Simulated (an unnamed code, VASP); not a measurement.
# Cross-check of BaAs2Ru2 between VASP and the unnamed code, part 2 of 2

Wanted: the spread between two codes on one cell, functional and k mesh. The cell is taken from a series of VASP runs on this material, whose earlier steps may have relaxed, scaled or displaced it; both programs get it as it stands.

VASP 6.6.1 and the unnamed code.

So far: The starting structure; VASP: relaxation of cell and atoms, PBE.

### Step 3. The unnamed code: relaxation of cell and atoms, PBE

Level of this step: the unnamed code beside VASP: Kohn-Sham DFT, plane waves, PBE (unnamed code).

The unnamed code runs on its default PAW (the set named soft_2) files.

The same cell, functional, mesh and smearing now go to the unnamed code, which takes its cutoff from its data sets.

The input, input.yaml:

```yaml
crystal:
  lattice:
    - [-2.0995439899, 2.0995439899, 6.1941938351]
    - [2.0995439899, -2.0995439899, 6.1941938351]
    - [2.0995439899, 2.0995439899, -6.1941938351]
  atoms:
    - { symbol: Ba, position: [0.0, 0.0, 0.0] }
    - { symbol: Ru, position: [0.25, 0.75, 0.5] }
    - { symbol: Ru, position: [0.75, 0.25, 0.5] }
    - { symbol: As, position: [0.3500120101, 0.3500120101, 0.0] }
    - { symbol: As, position: [0.6499879899, 0.6499879899, 0.0] }
hamiltonian:
  xc: pbe
  pseudopotentials: { kind: paw }
kpoints:
  mp_grid: { grid: [10, 10, 10] }
scf:
  occupations: { method: methfessel_paxton, width: 0.15 }
relax:
  f_tol: 0.01
  max_steps: 60
  cell: { stress_tol: 0.05 }
output:
  forces: true
  stress: true
  write_density: true
  write_potential: true
  elf: true
  volumetric_format: npy
```

On the command line:

```console
dft run input.yaml --threads 4 --pin off --max-ram 9216MiB --backend cpu --events-out ev --progress --plain --runs-dir out
```

Numbers of over 12 decimals in the logs are rounded to 6 here.

What it wrote:

```text
Engine: dft, aarch64-unknown-linux-gnu
Pseudopotentials: kind: paw
Pseudopotential: Ba, paw, valence charge 10, recommended cutoff 420 eV (normal), Ba.paw
Pseudopotential: Ru, paw, valence charge 16, recommended cutoff 420 eV (normal), Ru.paw
Pseudopotential: As, paw, valence charge 15, recommended cutoff 420 eV (normal), As.paw
Functional definition: PBE
  parameter kappa = 0.804
  parameter beta = 0.066725
  exchange = pbe_x(kappa = kappa, mu = beta*pi^2/3)
  correlation = pbe_c(beta = beta)
Crystal: 5 atoms, lattice volume = 109.218 Å³
Basis set: ecut = 420 eV, 2105 PW (Γ), exchange–correlation on 96×96×96 points (8 copies of the dense FFT grid, shifted against one another)
Bands: 44, of which v1, the nominal top of the filled ones, is band 36 counted from 1 (35 counted from 0)
Symmetry: 16 space group operations
Space group: I4/mmm (ITA 139), of the structure as read, at distance tolerance 4.8e-5 Å
k-points: 102 of 1000
Non-local potential: Ba, projectors of the file, l = 0: 3, l = 1: 2, l = 2: 2, l = 3: 2
Non-local potential: Ru, projectors of the file, l = 0: 3, l = 1: 2, l = 2: 2, l = 3: 1
Non-local potential: As, projectors of the file, l = 0: 2, l = 1: 2, l = 2: 3, l = 3: 1
PAW form: soft (Blöchl's): semilocal exchange-correlation on the pseudo side does not see the compensation charge
PAW one-centre angular grid: Ba, 194 points (default); XC on 64 Gauss nodes
PAW one-centre angular grid: Ru, 590 points (default); XC on 64 Gauss nodes
PAW one-centre angular grid: As, 590 points (default); XC on 64 Gauss nodes
Initial density: superposition of atomic densities (neutral atoms: chi_scale 0, normalization atom), corrected by the library's trained network
Initial wavefunctions: pseudopotential atomic-orbital guess
Functional: x = pbe(κ = 0.804, μ = 0.219515), c = pbe(β = 0.066725)
SCF iter   1: F=—  HF=-27422.638806 eV  |F-HF|=—  |Δ(HF+E_count)|=         —  Δρ=3.68e-3  dr2=5.64e-2  ethr=1.77e-3  ⟨swp⟩=7.6  Hψ=18310  notcnv=0
preconditioner: auto → Kerker (q_TF=auto, 2.545 Å⁻¹)  [metal: Δε(μ)=0.001 eV  Ē_g=8.302 eV  σ=0.150 eV  W_gap=0.01  n_scr=32 (ndim 8)  ℏωp=20.7 eV  f_vac=0.000  D(μ)=1.67/eV (n_scr^D=10)]
SCF iter   2: F=—  HF=-27422.637059 eV  |F-HF|=—  |Δ(HF+E_count)|=   1.75e-3  S|Δr|=    0.00e0  Δρ=2.06e-3  dr2=1.53e-2  ethr=7.83e-5  ⟨swp⟩=1.5  Hψ=5386  notcnv=0  defer=3
SCF iter   3: F=—  HF=-27422.635098 eV  |F-HF|=—  |Δ(HF+E_count)|=   1.96e-3  S|Δr|=    0.00e0  Δρ=9.85e-4  dr2=5.42e-3  ethr=2.12e-5  ⟨swp⟩=2.1  Hψ=6354  notcnv=0  defer=3
SCF iter   4: F=—  HF=-27422.634364 eV  |F-HF|=—  |Δ(HF+E_count)|=   7.35e-4  S|Δr|=    0.00e0  Δρ=5.70e-4  dr2=1.14e-3  ethr=7.52e-6  ⟨swp⟩=1.9  Hψ=5032  notcnv=0  defer=3
SCF iter   5: F=—  HF=-27422.634216 eV  |F-HF|=—  |Δ(HF+E_count)|=   1.48e-4  S|Δr|=    0.00e0  Δρ=1.75e-4  dr2=6.84e-5  ethr=1.58e-6  ⟨swp⟩=2.4  Hψ=6763  notcnv=0  defer=3
SCF iter   6: F=—  HF=-27422.634288 eV  |F-HF|=—  |Δ(HF+E_count)|=   7.29e-5  S|Δr|=    0.00e0  Δρ=8.43e-5  dr2=7.20e-6  ethr=9.49e-8  ⟨swp⟩=2.0  Hψ=7689  notcnv=0  defer=3
SCF iter   7: F=—  HF=-27422.634288 eV  |F-HF|=—  |Δ(HF+E_count)|=   2.44e-7  S|Δr|=    0.00e0  Δρ=1.70e-5  dr2=4.04e-7  ethr=1.00e-8  ⟨swp⟩=2.0  Hψ=7325  notcnv=0  defer=3
SCF iter   8: F=-27422.634288 eV  HF=-27422.634288 eV  |F-HF|=2.84e-9  |Δ(HF+E_count)|=   2.12e-8  S|Δr|=    0.00e0  Δρ=4.05e-6  dr2=2.01e-8  ethr=1.39e-10  ⟨swp⟩=9.5  Hψ=31209  notcnv=0
SCF 1 converged in 8 iterations: F = -27422.634288 eV  dr2 = 2.01e-8
  greatest PAW one-centre occupation: 0.999 electrons in one spin orbital (limit 2), on the As atom at site 4 (counted from 0), in its partial waves of l = 2
relax step   1: F+E_penalty+E_count = -27422.63428816 eV  Δ(F+E_penalty+E_count) = +0.000e0 eV  max|allowed force component| = 9.875e-3 eV/Å  Δτ_max = 0.0000 Å  P = -0.491 GPa  Ω = 109.218 Å³  (8 SCF iters, dr2 threshold 1.00e-7 eV, accepted)
[...]
relax step   2: F+E_penalty+E_count = -27422.63529607 eV  Δ(F+E_penalty+E_count) = -1.008e-3 eV  max|allowed force component| = 3.530e-2 eV/Å  Δτ_max = 0.0119 Å  P = +0.201 GPa  Ω = 108.098 Å³  energy of the carried Pulay correction = +1.934e-4 eV  (6 SCF iters, dr2 threshold 5.00e-7 eV, accepted)
[...]
relax step   3: F+E_penalty+E_count = -27422.63566611 eV  Δ(F+E_penalty+E_count) = -3.700e-4 eV  max|allowed force component| = 4.949e-3 eV/Å  Δτ_max = 0.0050 Å  P = -0.013 GPa  Ω = 108.465 Å³  energy of the carried Pulay correction = +1.272e-4 eV  (6 SCF iters, dr2 threshold 1.71e-7 eV, accepted)
[...]
relax step   4: F+E_penalty+E_count = -27422.63568041 eV  Δ(F+E_penalty+E_count) = -1.430e-5 eV  max|allowed force component| = 1.377e-3 eV/Å  Δτ_max = 0.0002 Å  P = -0.008 GPa  Ω = 108.453 Å³  energy of the carried Pulay correction = +1.278e-4 eV  (5 SCF iters, dr2 threshold 6.69e-9 eV, accepted)
[...]
relax step   5: F+E_penalty+E_count = -27422.63555081 eV  Δ(F+E_penalty+E_count) = +1.296e-4 eV  max|allowed force component| = 1.359e-3 eV/Å  Δτ_max = 0.0000 Å  P = -0.007 GPa  Ω = 108.453 Å³  stress off target by 2.27e-2 GPa  SCF on the basis re-selected at this cell (its energy is not comparable with the rows above)  (6 SCF iters)
basis re-selected at this cell: Δ(F+E_penalty+E_count) = +1.296e-4 eV, ΔP = +0.001 GPa vs the last step (what re-selecting the basis moved, of the pressure what is left beyond the Pulay correction that the steps carried, after the strain that the cell walked since its last selection, with what the two solves' SCF thresholds leave and, on support functions, any second-order correction that the steps lacked; it is no m [...]
SCF converged after 6 iterations
Stability not checked: this state was not tested for a lower state beside it, because cold or Methfessel-Paxton smearing, or corrected tetrahedra, fill the levels in a way that the test cannot read (fill_not_monotonic; see scf.lower_state_search)
Free energy (F): -27422.635551 eV
Harris-Foulkes:  -27422.635551 eV  (|F-HF|=1.09e-11)
Internal energy: -27422.636789 eV  (E = F + TS)
E sigma→0 (E₀):  -27422.635860 eV
Entropy (-TS):   0.001238 eV (0.248 meV/atom)
Fermi energy:    13.600562 eV
--- Per-component energies (eV) ---
  E_band       = -774.682059
  E_kinetic    = 1410.846624
  E_local      = -9160.688662  (includes V_loc(G=0)·N_el)
  E_nonlocal   = -591.423059
  E_hartree    = 4181.924187
  E_xc         = -709.222245
  E_vxc        = -774.907084  (∫ρ·V_xc dr)
  E_paw        = -15822.498530  (= ΣΔE_a)
  E_vpaw       = -22.357692  (= ΣTr[D̂ρ^β])
  E_aug_tail   = -0.000366  (compensation charges beyond the density's cutoff)
  E_ewald      = -6731.574736
  E_smearing   = 0.001238  (= −TS)
  E_closure    = 0.000000  (closes the sum)
  Σ components = -27422.635551   (vs F -27422.635551, Δ=0.00e0)
--- Forces (eV/Å), atoms counted from 1 ---
  atom   1  Ba    -0.00000000     0.00000000     0.00000000
  atom   2  Ru     0.00000000    -0.00000000     0.00000000
  atom   3  Ru     0.00000000    -0.00000000     0.00000000
  atom   4  As     0.00000000    -0.00000000    -0.00135934
  atom   5  As     0.00000000     0.00000000     0.00135934
  max |Σ_I F_I| component: 4.77e-18 eV/Å
--- Stress (GPa, compression-positive) ---
        0.000882       0.000000       0.000000
        0.000000       0.000882       0.000000
        0.000000       0.000000      -0.022656
  P = ⅓ Tr σ = -0.0070 GPa (-0.070 kbar)
--- Band table (eV; the first three rows and the last of 102) ---
  k-point 0: bands = [... 32 lower, 12.6719, 13.4125, 13.5360, 13.5360, 14.0952, 14.7665, 15.8810, 16.6073, ... 4 higher]
  k-point 1: bands = [... 32 lower, 12.7092, 13.1930, 13.2955, 13.3219, 14.1841, 14.8298, 15.5316, 16.4854, ... 4 higher]
  k-point 2: bands = [... 32 lower, 12.6097, 12.7570, 12.8752, 12.8832, 14.3528, 14.9107, 14.9456, 16.5930, ... 4 higher]
  k-point 101: bands = [... 32 lower, 13.4253, 13.4491, 13.9109, 13.9109, 14.1150, 14.7665, 15.2646, 16.8267, ... 4 higher]
--- Relaxed structure (4 steps of the walk, 4 accepted, 1 SCFs on fresh bases) ---
  F+E_penalty+E_count = -27422.63555081 eV   max|allowed force component| = 1.359e-3 eV/Å   (the final SCF, on the basis selected at the relaxed cell)
  cell:  # Å, volume = 108.4530 Å³
    - [-2.096681, 2.096681, 6.167609]
    - [2.096681, -2.096681, 6.167609]
    - [2.096681, 2.096681, -6.167609]
  atoms:
    - { symbol: Ba, position: [0, 0, 0] }
    - { symbol: Ru, position: [0.25, 0.75, 0.5] }
    - { symbol: Ru, position: [0.75, 0.25, 0.5] }
    - { symbol: As, position: [0.350548, 0.350548, 0] }
    - { symbol: As, position: [0.649452, 0.649452, 0] }
```

The job ended after 70 s (4 threads of Arm Neoverse N1, shared host; peak memory 0.77 GiB).

### Step 4. Comparison

Known differences besides the potentials themselves: both relaxations stop at a tolerance, which leaves soft axes loose, and VASP keeps its plane-wave basis; the data sets hold 72 valence electrons in the unnamed code (default PAW (the set named soft_2) files) and 48 in VASP; the cutoff is 420 eV in the unnamed code and 450 eV in VASP; the unnamed code adds a Pulay correction to the stress that steers its cell, VASP none. Total energies have different zeros and are not compared.

Compared:

| quantity | unnamed code | VASP | difference |
| --- | --- | --- | --- |
| volume (Å³) | 108.45 | 109.22 | -0.70 % |
| edge a after relaxation, in the typed setting (Å) | 6.843 | 6.869 | -0.37 % |

The walks stopped with -0.01 GPa left in the unnamed code and -0.02 GPa in VASP; each walk ends within a tolerance, so the volume difference is uncertain by about these residues over the bulk modulus, most in soft cells.

### Step 5. Summary of results

| Item | Value |
| --- | --- |
| difference in volume (relaxation of cell and atoms, PBE) | -0.70 % |

The difference in volume is -0.70 % (relaxation of cell and atoms, PBE), within the 1.2 % picked in this series as the mark of a large difference, as far as the stopping tolerances let one tell. How closely two codes agree says nothing of how well the functional describes the real material.

[Lines on the potential files, build, host, timing and source positions are cut from VASP's logs without a mark.]

[Logs are printed without paths, hosts, clocks, repeated set-up lines and the standing remarks that a program may print on its own settings, such as how far it seeks lower states.]

[Hosts, paths, dates, database ids (printed as entryN), source tags and the programs' standing remarks are cut or masked in the printed files.]
